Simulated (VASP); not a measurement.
# LiHPd (P4/mmm) in VASP: single point with r2SCAN

Aim: the single point of LiHPd with r2SCAN.

All numbers are computed with VASP 6.6.1; they aren't measurements. Logs are shortened: lines on timing, memory, paths and dates and some standing lists are left out, and cuts for length are marked.

## 1. The cell of the first run

Symmetry: P4/mmm, No. 123, tetragonal system. Conventional cell: a = 2.779 Å, b = 2.779 Å, c = 3.904 Å, α = 90.00°, β = 90.00°, γ = 90.00°. Li (site symmetry 4/mmm) has 2 H at 1.95 Å within 2.6 Å. Within 2.6 Å of H (site symmetry 4/mmm) lie 2 Li at 1.95 Å and 4 Pd at 1.97 Å. Within 2.6 Å of Pd (site symmetry 4/mmm) lie 4 H at 1.97 Å.

## 2. Single point, r2SCAN

POSCAR reads:

```
LiHPd
1.0
    2.7794667000      0.0000000000      0.0000000000
    0.0000000000      2.7794667000      0.0000000000
    0.0000000000      0.0000000000      3.9043154300
Li H Pd
1 1 1
Direct
    0.5000000000      0.5000000000      0.5000000000
    0.5000000000      0.5000000000      0.0000000000
    0.0000000000      0.0000000000      0.0000000000
```

INCAR.step1 reads:

```
PREC = Accurate ; ENCUT = 520
ISMEAR = 0 ; SIGMA = 0.1
LREAL = False ; LASPH = True
NELM = 100 ; NBANDS = 14
GGA = PE ; ALGO = Normal
EDIFF = 1E-4 ; LWAVE = True
LCHARG = False
```

INCAR.step2 reads:

```
PREC = Accurate ; ENCUT = 520
EDIFF = 1E-6 ; ISMEAR = 0
SIGMA = 0.1 ; LREAL = False
LASPH = True ; NELM = 100
ALGO = Normal ; ISIF = 2
LWAVE = False ; LCHARG = True
METAGGA = R2SCAN ; LMIXTAU = True
LELF = True ; LVHAR = True
NBANDS = 14 ; ISTART = 1
```

KPOINTS reads:

```
Automatic mesh
0
Gamma
  24 24 18
```

Potentials or basis: VASP PAW PBE potentials, release 64 (Li_sv, H, Pd).

The run is started by

```sh
$ cat potpaw_PBE.64/Li_sv/POTCAR potpaw_PBE.64/H/POTCAR potpaw_PBE.64/Pd/POTCAR > POTCAR
$ cp INCAR.step1 INCAR
$ mpirun -np 1 vasp_std > vasp.out
$ cp INCAR.step2 INCAR
$ mpirun -np 1 vasp_std > vasp.out
```

OUTCAR:

```text
PREC = Accurate
   ENCUT = 520
   EDIFF = 1E-6
   ISMEAR = 0
   LREAL = False
   LASPH = True
   NELM = 100
   ISIF = 2
   METAGGA = R2SCAN
   ISTART = 1

 ion  position               nearest neighbor table
   1  0.500  0.500  0.500-   3 2.77   3 2.77   3 2.77   3 2.77   3 2.77   3 2.77   3 2.77   3 2.77

   2  0.500  0.500  0.000-   3 1.97   3 1.97   3 1.97   3 1.97
   3  0.000  0.000  0.000-   2 1.97   2 1.97   2 1.97   2 1.97   1 2.77   1 2.77   1 2.77   1 2.77
                             1 2.77   1 2.77   1 2.77   1 2.77

  LATTYP: Found a simple tetragonal cell.
 ALAT       =     2.7794667000
 C/A-ratio  =     1.4046994807

  Lattice vectors:

 A1 = (   2.7794667000,   0.0000000000,   0.0000000000)
 A2 = (   0.0000000000,   2.7794667000,   0.0000000000)
 A3 = (   0.0000000000,   0.0000000000,   3.9043154300)

Analysis of symmetry for initial positions (statically):
=====================================================================
 Subroutine PRICEL returns:
 Original cell was already a primitive cell.

 Routine SETGRP: Setting up the symmetry group for a
 simple tetragonal supercell.

 Subroutine GETGRP returns: Found 16 space group operations
 (whereof 16 operations were pure point group operations)
 out of a pool of 16 trial point group operations.

The static configuration has the point symmetry D_4h.

Analysis of symmetry for dynamics (positions and initial velocities):
=====================================================================
 Subroutine PRICEL returns:
 Original cell was already a primitive cell.

 Routine SETGRP: Setting up the symmetry group for a
 simple tetragonal supercell.

 Subroutine GETGRP returns: Found 16 space group operations
 (whereof 16 operations were pure point group operations)
 out of a pool of 16 trial point group operations.

The dynamic configuration has the point symmetry D_4h.

 Subroutine INISYM returns: Found 16 space group operations
 (whereof 16 operations are pure point group operations),
 and found     1 'primitive' translations

----------------------------------------------------------------------------------------

                                     Primitive cell

  volume of cell :      30.1625

  direct lattice vectors                    reciprocal lattice vectors
     2.779466700  0.000000000  0.000000000     0.359781249  0.000000000  0.000000000
     0.000000000  2.779466700  0.000000000     0.000000000  0.359781249  0.000000000
     0.000000000  0.000000000  3.904315430     0.000000000  0.000000000  0.256126847

  length of vectors
     2.779466700  2.779466700  3.904315430     0.359781249  0.359781249  0.256126847

  position of ions in fractional coordinates (direct lattice)
     0.500000000  0.500000000  0.500000000
     0.500000000  0.500000000  0.000000000
     0.000000000  0.000000000  0.000000000

  ion indices of the primitive-cell ions
   primitive index   ion index
                 1           1
                 2           2
                 3           3

----------------------------------------------------------------------------------------

 KPOINTS: Automatic mesh

Automatic generation of k-mesh.
 Grid dimensions read from file:
 generate k-points for:   24   24   18

 Generating k-lattice:

  Cartesian coordinates                     Fractional coordinates (reciprocal lattice)
     0.014990885  0.000000000  0.000000000     0.041666667  0.000000000  0.000000000
     0.000000000  0.014990885  0.000000000     0.000000000  0.041666667  0.000000000
     0.000000000  0.000000000  0.014229269     0.000000000  0.000000000  0.055555556

  Length of vectors
     0.014990885  0.014990885  0.014229269

  Shift w.r.t. Gamma in fractional coordinates (k-lattice)
     0.000000000  0.000000000  0.000000000

 Subroutine IBZKPT returns following result:
 ===========================================

 Found    910 irreducible k-points:

 Following reciprocal coordinates:
            Coordinates               Weight
  0.000000  0.000000  0.000000      1.000000
  0.041667  0.000000  0.000000      4.000000
  0.083333  0.000000  0.000000      4.000000
  0.125000  0.000000  0.000000      4.000000
  0.166667  0.000000  0.000000      4.000000
  0.208333  0.000000  0.000000      4.000000
[... 16 lines left out ...]
  0.416667  0.041667  0.000000      8.000000
  0.458333  0.041667  0.000000      8.000000
 [... further k-points ...]
   k-points           NKPTS =    910   k-points in BZ     NKDIM =    910   number of bands    NBANDS=     14
   number of dos      NEDOS =    301   number of ions     NIONS =      3
   total plane-waves  NPLWV =  17280
   dimension x,y,z NGX =    24 NGY =   24 NGZ =   30
   dimension x,y,z NGXF=    48 NGYF=   48 NGZF=   60
   ions per type =               1   1   1
   NGX,Y,Z   is equivalent  to a cutoff of  14.35, 14.35, 12.77 a.u.
   NGXF,Y,Z  is equivalent  to a cutoff of  28.71, 28.71, 25.55 a.u.
 SYSTEM =  unknown system
   PREC   = accura    normal or accurate (medium, high low for compatibility)
   ISTART =      1    job   : 0-new  1-cont  2-samecut
   ICHARG =      0    charge: 1-file 2-atom 10-const
   ISPIN  =      1    spin polarized calculation?
   LNONCOLLINEAR =      F non collinear calculations
   LSORBIT =      F    spin-orbit coupling
   LASPH  =      T    aspherical Exc in radial PAW
   ENCUT  =  520.0 eV  38.22 Ry    6.18 a.u.   5.17  5.17  7.26*2*pi/ulx,y,z
   NELM   =    100;   NELMIN=  2; NELMDL=  0     # of ELM steps
   EDIFF  = 0.1E-05   stopping-criterion for ELM
   LREAL  =      F    real-space projection
   EDIFFG = 0.1E-04   stopping-criterion for IOM
   NSW    =      0    number of steps for IOM
[... 5 lines left out ...]
   TEBEG  =    0.0;   TEEND  =   0.0 temperature during run
   PSTRESS=    0.0 pullay stress
   NELECT =      14.0000    total number of electrons
   NUPDOWN=      -1.0000    fix difference up-down
   EMIN   =  10.00;   EMAX   =-10.00  energy-range for DOS
   EFERMI =   0.00;   METHOD = LEGACY
   ISMEAR =     0;   SIGMA  =   0.10  broadening in eV -4-tet -1-fermi 0-gaus
   EFERMI_NEDOS =   21; number of points for ismear=-14 and -15
   IALGO  =     38    algorithm
   IMIX   =      4    mixing-type and parameters
     AMIX     =   0.40;   BMIX     =  1.00
     AMIX_MAG =   1.60;   BMIX_MAG =  1.00
  volume/ion in A,a.u.               =      10.05        67.85
  Fermi-wavevector in a.u.,A,eV,Ry     =   1.267540  2.395303 21.859893  1.606657
  Thomas-Fermi vector in A             =   2.400682
   LORBIT       =      0    0 simple, 1 ext, 2 COOP (PROOUT), +10 PAW based schemes
   METAGGA = R2SCAN    functional components
   LHFCALC =     F    Hartree Fock is set to
   AEXX    =    0.0000 exact exchange contribution
   IVDW    =     0    specifies the selected vdW correction
   LEPSILON=     F    determine dielectric tensor
   LRPA    =     F    only Hartree local field effects (RPA)
 non-spin polarized calculation
 Gauss-broadening in eV      SIGMA  =   0.10
  energy-cutoff  :      520.00
  volume of cell :       30.16
 maximum number of plane-waves:       830
 NGX is ok and might be reduce to    24
   NGX = 11   NGY = 11   NGZ = 15

 number of electron      14.0000009 magnetization

 Free energy of the ion-electron system (eV)
  ---------------------------------------------------
  ext. energy  EPLUGINS =         0.00000000
  ---------------------------------------------------
  free energy    TOTEN  =       -30.02397448 eV

  energy without entropy =      -30.02189953  energy(sigma->0) =      -30.02293700

 E-fermi :   6.4103     XC(G=0): -11.6452

 val. band max:        6.3994335653   @ k =   0.4167   0.0417   0.4444
 cond. band min:       6.4105775830   @ k =   0.3333   0.0000   0.3889
 fundamental gap:      0.0111440178
 Fermi energy:         6.4103392623

 k-point     1 :       0.0000    0.0000    0.0000
  band No.  band energies     occupation
      1     -41.3084      2.00000
      2      -3.4242      2.00000
      3       1.3009      2.00000
      4       1.7792      2.00000
      5       4.1589      2.00000
      6       4.1589      2.00000
      7       4.6355      2.00000
      8       7.9092      0.00000
      9      12.0734      0.00000
     10      17.2942      0.00000
     11      17.2942      0.00000
     12      21.8806      0.00000
     13      22.2545      0.00000
     14      26.2118      0.00000

 k-point     2 :       0.0417    0.0000    0.0000
  band No.  band energies     occupation
      1     -41.3081      2.00000
      2      -3.3843      2.00000
      3       1.3217      2.00000
      4       1.7900      2.00000
      5       4.0924      2.00000
      6       4.1622      2.00000
      7       4.6066      2.00000
      8       8.0038      0.00000
      9      12.0018      0.00000
     10      17.0593      0.00000
     11      17.3540      0.00000
     12      21.7808      0.00000
     13      22.5334      0.00000
     14      26.1160      0.00000

 k-point     3 :       0.0833    0.0000    0.0000
  band No.  band energies     occupation
      1     -41.3072      2.00000
      2      -3.2659      2.00000
      3       1.3824      2.00000
      4       1.8221      2.00000
      5       3.9121      2.00000
      6       4.1717      2.00000
      7       4.5231      2.00000
      8       8.2688      0.00000
      9      11.7847      0.00000
     10      16.5195      0.00000
     11      17.5304      0.00000
     12      21.3708      0.00000
     13      23.3769      0.00000
     14      25.6131      0.00000
[... 324 lines left out ...]
 k-point    23 :       0.4167    0.0417    0.0000
  band No.  band energies     occupation
      1     -41.2909      2.00000
      2      -0.1940      2.00000
      3       1.7142      2.00000
      4       2.0524      2.00000
      5       2.4487      2.00000
      6       3.3755      2.00000
      7       4.3034      2.00000
      8       7.7545      0.00000
      9      13.2716      0.00000
     10      13.4436      0.00000
     11      17.0304      0.00000
     12      18.0306      0.00000
     13      21.6404      0.00000
     14      23.5546      0.00000

 k-point    24 :       0.4583    0.0417    0.0000
  band No.  band energies     occupation
      1     -41.2900      2.00000
      2       0.2295      2.00000
      3       1.4710      2.00000
      4       1.9760      2.00000
      5       2.4888      2.00000
      6       3.3379      2.00000
      7       4.3139      2.00000
      8       7.5586      0.00000
      9      13.3294      0.00000
     10      14.0421      0.00000
     11      16.1295      0.00000
     12      17.9687      0.00000
     13      22.1944      0.00000
     14      23.3376      0.00000

 [... further k-points ...]

------------------------ aborting loop because EDIFF is reached ----------------------------------------

  FORCE on cell =-STRESS in cart. coord.  units (eV):
  Direction    XX          YY          ZZ          XY          YZ          ZX
  --------------------------------------------------------------------------------------
  -------------------------------------------------------------------------------------
  Total       -0.0579119     -0.0579119      0.0136498      0.0000000      0.0000000      0.0000000
  in kB       -3.0761710     -3.0761710      0.7250516      0.0000000      0.0000000      0.0000000
  external PRESSURE =      -1.8090968 kB  Pullay stress =       0.0000000 kB

 VOLUME and BASIS-vectors are now :
 -----------------------------------------------------------------------------
  energy-cutoff  :      520.00
  volume of cell :       30.16
      direct lattice vectors                 reciprocal lattice vectors
     2.779466700  0.000000000  0.000000000     0.359781249  0.000000000  0.000000000
     0.000000000  2.779466700  0.000000000     0.000000000  0.359781249  0.000000000
     0.000000000  0.000000000  3.904315430     0.000000000  0.000000000  0.256126847

 POSITION                                       TOTAL-FORCE (eV/Angst)
 -----------------------------------------------------------------------------------
      1.38973      1.38973      1.95216         0.000000      0.000000      0.000000
      1.38973      1.38973      0.00000         0.000000      0.000000      0.000000
      0.00000      0.00000      0.00000         0.000000      0.000000      0.000000
 -----------------------------------------------------------------------------------
    total drift:                                0.000000      0.000000      0.000000

  FREE ENERGIE OF THE ION-ELECTRON SYSTEM (eV)
  ---------------------------------------------------
  free  energy   TOTEN  =       -30.0239744803 eV

  energy  without entropy=      -30.0218995270  energy(sigma->0) =      -30.02293700
```

It took 12 min on 1 thread of AMD EPYC 9R45 (Zen 5), shared host; peak memory 0.47 GiB.

Results:

| Property | Result |
| --- | --- |
| Free energy | -30.0240 eV |
| Band gap on the k mesh | zero (bands 7 and 8 overlap by 6.31 eV) |

Caveat: the cutoff is under 1.25 times the usual one of these potentials, so pressure, stress and relaxed cells hold a basis-set (Pulay) error; the PAW data sets were made with another functional, which shifts forces and pressure a little.
